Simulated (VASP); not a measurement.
# ScI3 (I4/mmm) in VASP: notebook

Runs on ScI3. Level: PBE. Tasks: single point, relaxation of cell and atoms.

Everything below comes from runs of VASP 6.6.1. Logs are shortened: lines on timing, memory, paths and dates and some standing lists are left out, and cuts for length are marked.

### 1 The cell of the first run

Symmetry: I4/mmm, No. 139, tetragonal system. The conventional cell has a = 5.728 Å, b = 5.728 Å, c = 9.178 Å, α = 90.00°, β = 90.00°, γ = 90.00°. Sc (site symmetry 4/mmm) has 12 I at 3.67 to 4.05 Å as nearest neighbours. I (site symmetry -4m2) is surrounded by 4 Sc at 3.67 Å and 8 I at 3.67 to 4.05 Å. I (site symmetry 4/mmm) has 8 I at 3.67 Å and 4 Sc at 4.05 Å as nearest neighbours.

The cell was built by a generator and needn't be a form met in nature.

### 2 Single point, PBE (species swapped into the EuAu3 type (I4/mmm, No. 139))

Input file INCAR:

```
SYSTEM = ScI3
PREC = Accurate
ENCUT = 520
EDIFF = 1E-7
ISMEAR = 0
SIGMA = 0.1
LREAL = .False.
LASPH = .True.
NELM = 100
ALGO = Normal
ISIF = 2
LWAVE = .False.
LCHARG = .True.
GGA = PE
LELF = .True.
LVHAR = .True.
NBANDS = 24
```

Input file KPOINTS:

```
Automatic mesh
0
Gamma
  4 4 4
  0 0 0
```

Input file POSCAR:

```
ScI3
1.0
   -2.8638137700      2.8638137700      4.5888409500
    2.8638137700     -2.8638137700      4.5888409500
    2.8638137700      2.8638137700     -4.5888409500
Sc I
1 3
Direct
    0.0000000000      0.0000000000      0.0000000000
    0.7500000000      0.2500000000      0.5000000000
    0.2500000000      0.7500000000      0.5000000000
    0.5000000000      0.5000000000      0.0000000000
```

Potentials or basis: VASP PAW PBE potentials, release 64 (Sc_sv, I).

Command:

```sh
$ cat potpaw_PBE.64/Sc_sv/POTCAR potpaw_PBE.64/I/POTCAR > POTCAR
$ mpirun -np 1 vasp_std > vasp.out
```

OUTCAR:

```text
SYSTEM = ScI3
   PREC = Accurate
   ENCUT = 520
   EDIFF = 1E-7
   ISMEAR = 0
   LREAL = .False.
   LASPH = .True.
   NELM = 100
   ISIF = 2
   GGA = PE

 ion  position               nearest neighbor table
   1  0.000  0.000  0.000-
   2  0.750  0.250  0.500-
   3  0.250  0.750  0.500-
   4  0.500  0.500  0.000-

  LATTYP: Found a body centered tetragonal cell.
 ALAT       =     5.7276275400
 C/A-ratio  =     1.6023531272

  Lattice vectors:

 A1 = (  -2.8638137700,   2.8638137700,   4.5888409500)
 A2 = (   2.8638137700,  -2.8638137700,   4.5888409500)
 A3 = (   2.8638137700,   2.8638137700,  -4.5888409500)

Analysis of symmetry for initial positions (statically):
=====================================================================
 Subroutine PRICEL returns:
 Original cell was already a primitive cell.

 Routine SETGRP: Setting up the symmetry group for a
 body centered tetragonal supercell.

 Subroutine GETGRP returns: Found 16 space group operations
 (whereof 16 operations were pure point group operations)
 out of a pool of 16 trial point group operations.

The static configuration has the point symmetry D_4h.

Analysis of symmetry for dynamics (positions and initial velocities):
=====================================================================
 Subroutine PRICEL returns:
 Original cell was already a primitive cell.

 Routine SETGRP: Setting up the symmetry group for a
 body centered tetragonal supercell.

 Subroutine GETGRP returns: Found 16 space group operations
 (whereof 16 operations were pure point group operations)
 out of a pool of 16 trial point group operations.

The dynamic configuration has the point symmetry D_4h.

 Subroutine INISYM returns: Found 16 space group operations
 (whereof 16 operations are pure point group operations),
 and found     1 'primitive' translations

----------------------------------------------------------------------------------------

                                     Primitive cell

  volume of cell :     150.5402

  direct lattice vectors                    reciprocal lattice vectors
    -2.863813770  2.863813770  4.588840950     0.000000000  0.174592358  0.108959976
     2.863813770 -2.863813770  4.588840950     0.174592358  0.000000000  0.108959976
     2.863813770  2.863813770 -4.588840950     0.174592358  0.174592358  0.000000000

  length of vectors
     6.120483631  6.120483631  6.120483631     0.205802740  0.205802740  0.246910881

  position of ions in fractional coordinates (direct lattice)
     0.000000000  0.000000000  0.000000000
     0.750000000  0.250000000  0.500000000
     0.250000000  0.750000000  0.500000000
     0.500000000  0.500000000  0.000000000

  ion indices of the primitive-cell ions
   primitive index   ion index
                 1           1
                 2           2
                 3           3
                 4           4

----------------------------------------------------------------------------------------

 KPOINTS: Automatic mesh

Automatic generation of k-mesh.
 Grid dimensions read from file:
 generate k-points for:    4    4    4

 Generating k-lattice:

  Cartesian coordinates                     Fractional coordinates (reciprocal lattice)
     0.000000000  0.043648090  0.027239994     0.250000000  0.000000000 -0.000000000
     0.043648090  0.000000000  0.027239994     0.000000000  0.250000000 -0.000000000
     0.043648090  0.043648090  0.000000000     0.000000000  0.000000000  0.250000000

  Length of vectors
     0.051450685  0.051450685  0.061727720

  Shift w.r.t. Gamma in fractional coordinates (k-lattice)
     0.000000000  0.000000000  0.000000000

 Subroutine IBZKPT returns following result:
 ===========================================

 Found     13 irreducible k-points:

 Following reciprocal coordinates:
            Coordinates               Weight
  0.000000  0.000000  0.000000      1.000000
  0.250000  0.000000  0.000000      8.000000
  0.500000  0.000000  0.000000      4.000000
  0.250000  0.250000  0.000000      8.000000
  0.500000  0.250000 -0.000000     16.000000
 -0.250000  0.250000  0.000000      4.000000
  0.500000  0.500000  0.000000      2.000000
  0.250000  0.250000  0.250000      2.000000
 -0.250000  0.250000  0.250000      4.000000
  0.500000  0.500000  0.250000      4.000000
 -0.250000  0.500000  0.250000      8.000000
 -0.250000 -0.250000  0.250000      2.000000
  0.500000  0.500000  0.500000      1.000000
   k-points           NKPTS =     13   k-points in BZ     NKDIM =     13   number of bands    NBANDS=     24
   number of dos      NEDOS =    301   number of ions     NIONS =      4
   total plane-waves  NPLWV = 110592
   dimension x,y,z NGX =    48 NGY =   48 NGZ =   48
   dimension x,y,z NGXF=    96 NGYF=   96 NGZF=   96
   ions per type =               1   3
   NGX,Y,Z   is equivalent  to a cutoff of  13.04, 13.04, 13.04 a.u.
   NGXF,Y,Z  is equivalent  to a cutoff of  26.08, 26.08, 26.08 a.u.
 SYSTEM =  ScI3
   PREC   = accura    normal or accurate (medium, high low for compatibility)
   ISTART =      0    job   : 0-new  1-cont  2-samecut
   ICHARG =      2    charge: 1-file 2-atom 10-const
   ISPIN  =      1    spin polarized calculation?
   LNONCOLLINEAR =      F non collinear calculations
   LSORBIT =      F    spin-orbit coupling
   LASPH  =      T    aspherical Exc in radial PAW
   ENCUT  =  520.0 eV  38.22 Ry    6.18 a.u.  11.38 11.38 11.38*2*pi/ulx,y,z
   NELM   =    100;   NELMIN=  2; NELMDL= -5     # of ELM steps
   EDIFF  = 0.1E-06   stopping-criterion for ELM
   LREAL  =      F    real-space projection
   EDIFFG = 0.1E-05   stopping-criterion for IOM
   NSW    =      0    number of steps for IOM
   IBRION =     -1    ionic relax: 0-MD 1-quasi-New 2-CG
   NFREE  =      0    steps in history (QN), initial steepest desc. (CG)
   ISIF   =      2    stress and relaxation
   ISYM   =      2    0-nonsym 1-usesym 2-fastsym
   POTIM  = 0.5000    time-step for ionic-motion
   TEBEG  =    0.0;   TEEND  =   0.0 temperature during run
   PSTRESS=    0.0 pullay stress
   NELECT =      32.0000    total number of electrons
   NUPDOWN=      -1.0000    fix difference up-down
   EMIN   =  10.00;   EMAX   =-10.00  energy-range for DOS
   EFERMI =   0.00;   METHOD = LEGACY
   ISMEAR =     0;   SIGMA  =   0.10  broadening in eV -4-tet -1-fermi 0-gaus
   EFERMI_NEDOS =   21; number of points for ismear=-14 and -15
   IALGO  =     38    algorithm
   IMIX   =      4    mixing-type and parameters
     AMIX     =   0.40;   BMIX     =  1.00
     AMIX_MAG =   1.60;   BMIX_MAG =  1.00
  volume/ion in A,a.u.               =      37.64       253.97
  Fermi-wavevector in a.u.,A,eV,Ry     =   0.977029  1.846316 12.987918  0.954585
  Thomas-Fermi vector in A             =   2.107694
   LORBIT       =      0    0 simple, 1 ext, 2 COOP (PROOUT), +10 PAW based schemes
   GGA     = PE    functional components
   LHFCALC =     F    Hartree Fock is set to
   AEXX    =    0.0000 exact exchange contribution
   IVDW    =     0    specifies the selected vdW correction
   LEPSILON=     F    determine dielectric tensor
   LRPA    =     F    only Hartree local field effects (RPA)
 non-spin polarized calculation
 Gauss-broadening in eV      SIGMA  =   0.10
  energy-cutoff  :      520.00
  volume of cell :      150.54
 maximum number of plane-waves:      4081
 NGX is ok and might be reduce to    48
   NGX = 23   NGY = 23   NGZ = 23

 number of electron      32.0000000 magnetization

 Free energy of the ion-electron system (eV)
  ---------------------------------------------------
  ext. energy  EPLUGINS =         0.00000000
  ---------------------------------------------------
  free energy    TOTEN  =       -11.72913855 eV

  energy without entropy =      -11.72693348  energy(sigma->0) =      -11.72803601

 E-fermi :   3.7107     XC(G=0):  -8.5821

 val. band max:        3.6327652918   @ k =   0.5000   0.5000   0.0000
 cond. band min:       3.7879644355   @ k =   0.0000   0.0000   0.0000
 fundamental gap:      0.1551991436
 Fermi energy:         3.7107362022

 k-point     1 :       0.0000    0.0000    0.0000
  band No.  band energies     occupation
      1     -48.2701      2.00000
      2     -26.8174      2.00000
      3     -26.8015      2.00000
      4     -26.8015      2.00000
      5      -9.3183      2.00000
      6      -8.2779      2.00000
[... 16 lines left out ...]
     23       8.3396      0.00000
     24       8.5829      0.00000

 k-point     2 :       0.2500    0.0000    0.0000
  band No.  band energies     occupation
      1     -48.2701      2.00000
      2     -26.8174      2.00000
      3     -26.8015      2.00000
      4     -26.8015      2.00000
      5      -9.1414      2.00000
      6      -8.3801      2.00000
[... 16 lines left out ...]
     23       8.1047      0.00000
     24       8.1807      0.00000

 k-point     3 :       0.5000    0.0000    0.0000
  band No.  band energies     occupation
      1     -48.2701      2.00000
      2     -26.8175      2.00000
      3     -26.8016      2.00000
      4     -26.8015      2.00000
      5      -8.8026      2.00000
      6      -8.6306      2.00000
[... 16 lines left out ...]
     23       7.7092      0.00000
     24       8.0173      0.00000
[... 217 lines left out ...]
 k-point    12 :      -0.2500   -0.2500    0.2500
  band No.  band energies     occupation
      1     -48.2701      2.00000
      2     -26.8175      2.00000
      3     -26.8015      2.00000
      4     -26.8015      2.00000
      5      -9.1289      2.00000
      6      -8.3275      2.00000
[... 16 lines left out ...]
     23       7.2365      0.00000
     24       8.7165      0.00000

 k-point    13 :       0.5000    0.5000    0.5000
  band No.  band energies     occupation
      1     -48.2701      2.00000
      2     -26.8176      2.00000
      3     -26.8015      2.00000
      4     -26.8015      2.00000
      5      -8.8362      2.00000
      6      -8.3755      2.00000
[... 16 lines left out ...]
     23       8.1576      0.00000
     24       9.2711      0.00000

------------------------ aborting loop because EDIFF is reached ----------------------------------------

  FORCE on cell =-STRESS in cart. coord.  units (eV):
  Direction    XX          YY          ZZ          XY          YZ          ZX
  --------------------------------------------------------------------------------------
  -------------------------------------------------------------------------------------
  Total       -4.1785100     -4.1785100     -4.4931612      0.0000000      0.0000000      0.0000000
  in kB      -44.4712657    -44.4712657    -47.8200518      0.0000000      0.0000000      0.0000000
  external PRESSURE =     -45.5875277 kB  Pullay stress =       0.0000000 kB

 VOLUME and BASIS-vectors are now :
 -----------------------------------------------------------------------------
  energy-cutoff  :      520.00
  volume of cell :      150.54
      direct lattice vectors                 reciprocal lattice vectors
    -2.863813770  2.863813770  4.588840950     0.000000000  0.174592358  0.108959976
     2.863813770 -2.863813770  4.588840950     0.174592358  0.000000000  0.108959976
     2.863813770  2.863813770 -4.588840950     0.174592358  0.174592358  0.000000000

 POSITION                                       TOTAL-FORCE (eV/Angst)
 -----------------------------------------------------------------------------------
      0.00000      0.00000      0.00000        -0.000000     -0.000000      0.000000
      0.00000      2.86381      2.29442        -0.000000      0.000000     -0.000000
      2.86381      0.00000      2.29442         0.000000     -0.000000     -0.000000
      0.00000      0.00000      4.58884        -0.000000     -0.000000      0.000000
 -----------------------------------------------------------------------------------
    total drift:                                0.000000     -0.000000     -0.000000

  FREE ENERGIE OF THE ION-ELECTRON SYSTEM (eV)
  ---------------------------------------------------
  free  energy   TOTEN  =       -11.7291385453 eV

  energy  without entropy=      -11.7269334792  energy(sigma->0) =      -11.72803601
```

It took 90 s on 1 thread of Intel Xeon Platinum 8488C (Sapphire Rapids), shared host; peak memory 0.33 GiB.

What came out:

| Item | Value |
| --- | --- |
| Free energy | -11.7291 eV |
| Pressure | -4.6 GPa |
| Band gap on the k mesh | 0.16 eV, indirect (least direct gap 0.27 eV) |

Stress tensor (GPa, compression positive):
```
-4.45  0.00  0.00
 0.00 -4.45  0.00
 0.00  0.00 -4.78
```

Caveat: spin-orbit coupling is left out, which moves the levels of the heavy elements. A k mesh can miss the band edges.

(Continued in part 2 of 2.)
